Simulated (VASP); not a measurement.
# Ta3Ru (Cmmm) in VASP: further runs

Ta3Ru is run at these levels: PBEsol; tasks: single point.

Program: VASP 6.6.1. These are calculated values, not measurements. Logs are shortened: lines on timing, memory, paths and dates and some standing lists are left out, and cuts for length are marked.

## 1. The cell of the first run

Symmetry: Cmmm, No. 65, orthorhombic system. The conventional cell has a = 3.187 Å, b = 4.533 Å, c = 8.625 Å, α = 90.00°, β = 90.00°, γ = 90.00°. Ta (site symmetry mm2) has 4 Ru at 2.60 to 3.06 Å and 10 Ta at 2.77 to 3.20 Å within 3.4 Å. Within 3.6 Å of Ta (site symmetry mmm) lie 14 Ta at 2.77 to 3.20 Å. Ru (site symmetry mmm) has 8 Ta at 2.60 to 3.06 Å and 6 Ru at 2.77 to 3.19 Å within 3.4 Å.

## 2. Single point, PBEsol (15.58 Å³/atom)

INCAR reads:

```
ALGO = Fast ; EDIFF = 1E-6
ENCUT = 520 ; GGA = PS
ISIF = 2 ; ISMEAR = 0
LASPH = T ; LCHARG = T
LELF = T ; LREAL = F
LVHAR = T ; LWAVE = F
NBANDS = 32 ; NELM = 60
PREC = Accurate ; SIGMA = 0.1
```

KPOINTS reads:

```
k-points
0
Gamma
  16 16 6
```

POSCAR reads:

```
Ta3Ru
1.0
    1.5935509182     -2.2665470660      0.0000000000
    1.5935509182      2.2665470660      0.0000000000
    0.0000000000      0.0000000000      8.6245209191
Ta Ru
3 1
Direct
    0.5000000000      0.5000000000      0.7622361197
    0.0000000000      0.0000000000      0.5000000000
    0.5000000000      0.5000000000      0.2377638803
    0.0000000000      0.0000000000      0.0000000000
```

Potentials or basis: VASP PAW PBE potentials, release 64 (Ta_pv, Ru_pv).

Launch:

```console
$ cat potpaw_PBE.64/Ta_pv/POTCAR potpaw_PBE.64/Ru_pv/POTCAR > POTCAR
$ mpirun -np 1 vasp_std > vasp.out
```

OUTCAR:

```text
EDIFF = 1E-6
   ENCUT = 520
   GGA = PS
   ISIF = 2
   ISMEAR = 0
   LASPH = T
   LREAL = F
   NELM = 60
   PREC = Accurate

 ion  position               nearest neighbor table
   1  0.500  0.500  0.762-   4 2.60   4 2.60   2 2.77   2 2.77   4 3.06   4 3.06   2 3.20   2 3.20

   2  0.000  0.000  0.500-   1 2.77   3 2.77   1 2.77   3 2.77   1 3.20   3 3.20   1 3.20   3 3.20

   3  0.500  0.500  0.238-   4 2.60   4 2.60   2 2.77   2 2.77   4 3.06   4 3.06   2 3.20   2 3.20

   4  0.000  0.000  0.000-   1 2.60   3 2.60   1 2.60   3 2.60   1 3.06   3 3.06   1 3.06   3 3.06

  LATTYP: Found a base centered orthorhombic cell.
 ALAT       =     3.1871018364
 B/A-ratio  =     1.4223248471
 C/A-ratio  =     2.7060700793

  Lattice vectors:

 A1 = (   1.5935509182,  -2.2665470660,   0.0000000000)
 A2 = (   1.5935509182,   2.2665470660,   0.0000000000)
 A3 = (   0.0000000000,   0.0000000000,   8.6245209191)

Analysis of symmetry for initial positions (statically):
=====================================================================
 Subroutine PRICEL returns:
 Original cell was already a primitive cell.

 Routine SETGRP: Setting up the symmetry group for a
 base centered orthorhombic supercell.

 Subroutine GETGRP returns: Found  8 space group operations
 (whereof  8 operations were pure point group operations)
 out of a pool of  8 trial point group operations.

The static configuration has the point symmetry D_2h.

Analysis of symmetry for dynamics (positions and initial velocities):
=====================================================================
 Subroutine PRICEL returns:
 Original cell was already a primitive cell.

 Routine SETGRP: Setting up the symmetry group for a
 base centered orthorhombic supercell.

 Subroutine GETGRP returns: Found  8 space group operations
 (whereof  8 operations were pure point group operations)
 out of a pool of  8 trial point group operations.

The dynamic configuration has the point symmetry D_2h.

 Subroutine INISYM returns: Found  8 space group operations
 (whereof  8 operations are pure point group operations),
 and found     1 'primitive' translations

----------------------------------------------------------------------------------------

                                     Primitive cell

  volume of cell :      62.3011

  direct lattice vectors                    reciprocal lattice vectors
     1.593550918 -2.266547066  0.000000000     0.313764684 -0.220599875  0.000000000
     1.593550918  2.266547066  0.000000000     0.313764684  0.220599875  0.000000000
     0.000000000  0.000000000  8.624520919     0.000000000  0.000000000  0.115948469

  length of vectors
     2.770675032  2.770675032  8.624520919     0.383552580  0.383552580  0.115948469

  position of ions in fractional coordinates (direct lattice)
     0.500000000  0.500000000  0.762236120
     0.000000000  0.000000000  0.500000000
     0.500000000  0.500000000  0.237763880
     0.000000000  0.000000000  0.000000000

  ion indices of the primitive-cell ions
   primitive index   ion index
                 1           1
                 2           2
                 3           3
                 4           4

----------------------------------------------------------------------------------------

 KPOINTS: k-points

Automatic generation of k-mesh.
 Grid dimensions read from file:
 generate k-points for:   16   16    6

 Generating k-lattice:

  Cartesian coordinates                     Fractional coordinates (reciprocal lattice)
     0.019610293 -0.013787492  0.000000000     0.062500000  0.000000000  0.000000000
     0.019610293  0.013787492  0.000000000     0.000000000  0.062500000  0.000000000
     0.000000000  0.000000000  0.019324745     0.000000000  0.000000000  0.166666667

  Length of vectors
     0.023972036  0.023972036  0.019324745

  Shift w.r.t. Gamma in fractional coordinates (k-lattice)
     0.000000000  0.000000000  0.000000000

 Subroutine IBZKPT returns following result:
 ===========================================

 Found    292 irreducible k-points:

 Following reciprocal coordinates:
            Coordinates               Weight
  0.000000  0.000000  0.000000      1.000000
  0.062500  0.000000  0.000000      4.000000
  0.125000  0.000000  0.000000      4.000000
  0.187500  0.000000  0.000000      4.000000
  0.250000  0.000000  0.000000      4.000000
  0.312500  0.000000  0.000000      4.000000
[... 16 lines left out ...]
 -0.125000  0.062500  0.000000      4.000000
 -0.062500  0.062500  0.000000      2.000000
 [... further k-points ...]
   k-points           NKPTS =    292   k-points in BZ     NKDIM =    292   number of bands    NBANDS=     32
   number of dos      NEDOS =    301   number of ions     NIONS =      4
   total plane-waves  NPLWV =  36864
   dimension x,y,z NGX =    24 NGY =   24 NGZ =   64
   dimension x,y,z NGXF=    48 NGYF=   48 NGZF=  128
   ions per type =               3   1
   NGX,Y,Z   is equivalent  to a cutoff of  14.40, 14.40, 12.34 a.u.
   NGXF,Y,Z  is equivalent  to a cutoff of  28.80, 28.80, 24.67 a.u.
 SYSTEM =  unknown system
   PREC   = accura    normal or accurate (medium, high low for compatibility)
   ISTART =      0    job   : 0-new  1-cont  2-samecut
   ICHARG =      2    charge: 1-file 2-atom 10-const
   ISPIN  =      1    spin polarized calculation?
   LNONCOLLINEAR =      F non collinear calculations
   LSORBIT =      F    spin-orbit coupling
   LASPH  =      T    aspherical Exc in radial PAW
   ENCUT  =  520.0 eV  38.22 Ry    6.18 a.u.   5.15  5.15 16.04*2*pi/ulx,y,z
   NELM   =     60;   NELMIN=  2; NELMDL= -5     # of ELM steps
   EDIFF  = 0.1E-05   stopping-criterion for ELM
   LREAL  =      F    real-space projection
   EDIFFG = 0.1E-04   stopping-criterion for IOM
   NSW    =      0    number of steps for IOM
   IBRION =     -1    ionic relax: 0-MD 1-quasi-New 2-CG
   NFREE  =      0    steps in history (QN), initial steepest desc. (CG)
   ISIF   =      2    stress and relaxation
   ISYM   =      2    0-nonsym 1-usesym 2-fastsym
   POTIM  = 0.5000    time-step for ionic-motion
   TEBEG  =    0.0;   TEEND  =   0.0 temperature during run
   PSTRESS=    0.0 pullay stress
   NELECT =      47.0000    total number of electrons
   NUPDOWN=      -1.0000    fix difference up-down
   EMIN   =  10.00;   EMAX   =-10.00  energy-range for DOS
   EFERMI =   0.00;   METHOD = LEGACY
   ISMEAR =     0;   SIGMA  =   0.10  broadening in eV -4-tet -1-fermi 0-gaus
   EFERMI_NEDOS =   21; number of points for ismear=-14 and -15
   IALGO  =     68    algorithm
   IMIX   =      4    mixing-type and parameters
     AMIX     =   0.40;   BMIX     =  1.00
     AMIX_MAG =   1.60;   BMIX_MAG =  1.00
  volume/ion in A,a.u.               =      15.58       105.11
  Fermi-wavevector in a.u.,A,eV,Ry     =   1.490306  2.816271 30.218718  2.221013
  Thomas-Fermi vector in A             =   2.603105
   LORBIT       =      0    0 simple, 1 ext, 2 COOP (PROOUT), +10 PAW based schemes
   GGA     = PS    functional components
   LHFCALC =     F    Hartree Fock is set to
   AEXX    =    0.0000 exact exchange contribution
   IVDW    =     0    specifies the selected vdW correction
   LEPSILON=     F    determine dielectric tensor
   LRPA    =     F    only Hartree local field effects (RPA)
 non-spin polarized calculation
 RMM-DIIS sequential band-by-band and
 Gauss-broadening in eV      SIGMA  =   0.10
  energy-cutoff  :      520.00
  volume of cell :       62.30
 maximum number of plane-waves:      1698
 NGX is ok and might be reduce to    24
   NGX = 11   NGY = 11   NGZ = 33

 number of electron      47.0000003 magnetization

 Free energy of the ion-electron system (eV)
  ---------------------------------------------------
  ext. energy  EPLUGINS =         0.00000000
  ---------------------------------------------------
  free energy    TOTEN  =       -48.01044458 eV

  energy without entropy =      -47.99247373  energy(sigma->0) =      -48.00145916

 E-fermi :   7.8447     XC(G=0): -13.4855

 val. band max:        7.8423545413   @ k =   0.1875   0.0000   0.1667
 cond. band min:       7.8452715021   @ k =  -0.1875   0.1875   0.1667
 fundamental gap:      0.0029169608
 Fermi energy:         7.8446624036

 k-point     1 :       0.0000    0.0000    0.0000
  band No.  band energies     occupation
      1     -35.1174      2.00000
      2     -34.8620      2.00000
      3     -34.6211      2.00000
      4     -26.4780      2.00000
      5     -26.1212      2.00000
      6     -25.5743      2.00000
[... 24 lines left out ...]
     31      11.6576      0.00000
     32      11.9945      0.00000

 k-point     2 :       0.0625    0.0000    0.0000
  band No.  band energies     occupation
      1     -35.1152      2.00000
      2     -34.8708      2.00000
      3     -34.6307      2.00000
      4     -26.4671      2.00000
      5     -26.1211      2.00000
      6     -25.5951      2.00000
[... 24 lines left out ...]
     31      11.4707      0.00000
     32      11.7846      0.00000

 k-point     3 :       0.1250    0.0000    0.0000
  band No.  band energies     occupation
      1     -35.1090      2.00000
      2     -34.8990      2.00000
      3     -34.6548      2.00000
      4     -26.4364      2.00000
      5     -26.1244      2.00000
      6     -25.6712      2.00000
[... 24 lines left out ...]
     31      11.6213      0.00000
     32      11.7838      0.00000

 k-point     4 :       0.1875    0.0000    0.0000
  band No.  band energies     occupation
      1     -35.0997      2.00000
      2     -34.9491      2.00000
      3     -34.6823      2.00000
      4     -26.3941      2.00000
      5     -26.1416      2.00000
      6     -25.8202      2.00000
[... 654 lines left out ...]
     31      11.1741      0.00000
     32      11.5171      0.00000

 k-point    23 :      -0.1250    0.0625    0.0000
  band No.  band energies     occupation
      1     -35.1081      2.00000
      2     -34.8892      2.00000
      3     -34.6680      2.00000
      4     -26.4400      2.00000
      5     -26.1064      2.00000
      6     -25.6514      2.00000
[... 24 lines left out ...]
     31      11.0396      0.00000
     32      11.2566      0.00000

 k-point    24 :      -0.0625    0.0625    0.0000
  band No.  band energies     occupation
      1     -35.1137      2.00000
      2     -34.8704      2.00000
      3     -34.6418      2.00000
      4     -26.4638      2.00000
      5     -26.1128      2.00000
      6     -25.5969      2.00000
[... 24 lines left out ...]
     31      11.0133      0.00000
     32      11.4792      0.00000

 [... further k-points ...]

------------------------ aborting loop because EDIFF is reached ----------------------------------------

  FORCE on cell =-STRESS in cart. coord.  units (eV):
  Direction    XX          YY          ZZ          XY          YZ          ZX
  --------------------------------------------------------------------------------------
  -------------------------------------------------------------------------------------
  Total        6.4443714      6.4114464      6.4714236      0.0000000      0.0000000      0.0000000
  in kB      165.7278446    164.8811215    166.4235361      0.0000000      0.0000000      0.0000000
  external PRESSURE =     165.6775007 kB  Pullay stress =       0.0000000 kB

 VOLUME and BASIS-vectors are now :
 -----------------------------------------------------------------------------
  energy-cutoff  :      520.00
  volume of cell :       62.30
      direct lattice vectors                 reciprocal lattice vectors
     1.593550918 -2.266547066  0.000000000     0.313764684 -0.220599875  0.000000000
     1.593550918  2.266547066  0.000000000     0.313764684  0.220599875  0.000000000
     0.000000000  0.000000000  8.624520919     0.000000000  0.000000000  0.115948469

 POSITION                                       TOTAL-FORCE (eV/Angst)
 -----------------------------------------------------------------------------------
      1.59355      0.00000      6.57392        -0.000000     -0.000000     -0.003379
      0.00000      0.00000      4.31226         0.000000     -0.000000      0.000000
      1.59355      0.00000      2.05060        -0.000000     -0.000000      0.003379
      0.00000      0.00000      0.00000         0.000000      0.000000      0.000000
 -----------------------------------------------------------------------------------
    total drift:                                0.000000     -0.000000      0.000000

  FREE ENERGIE OF THE ION-ELECTRON SYSTEM (eV)
  ---------------------------------------------------
  free  energy   TOTEN  =       -48.0104445825 eV

  energy  without entropy=      -47.9924737300  energy(sigma->0) =      -48.00145916
```

Run time: 5 min. Hardware: 1 thread of Intel Xeon 6975P-C (Granite Rapids), shared host; peak memory 0.56 GiB.

What came out:

- Free energy: -48.0104 eV
- Pressure: 16.6 GPa
- Largest force: 0.003 eV/Å
- Band gap on the k mesh: zero (an odd number of electrons rules out a gap without spin polarisation)

Forces in eV/Å, atoms in the order of the input:
```
Ta   0.000  0.000 -0.003
Ta   0.000  0.000  0.000
Ta   0.000  0.000  0.003
Ru   0.000  0.000  0.000
```

Caveat: the cell stands under pressure; the PAW data sets were made with another functional, which shifts forces and pressure a little; spin-orbit coupling is left out, which moves the levels of the heavy elements.

(Part 1 of 2 ends here.)
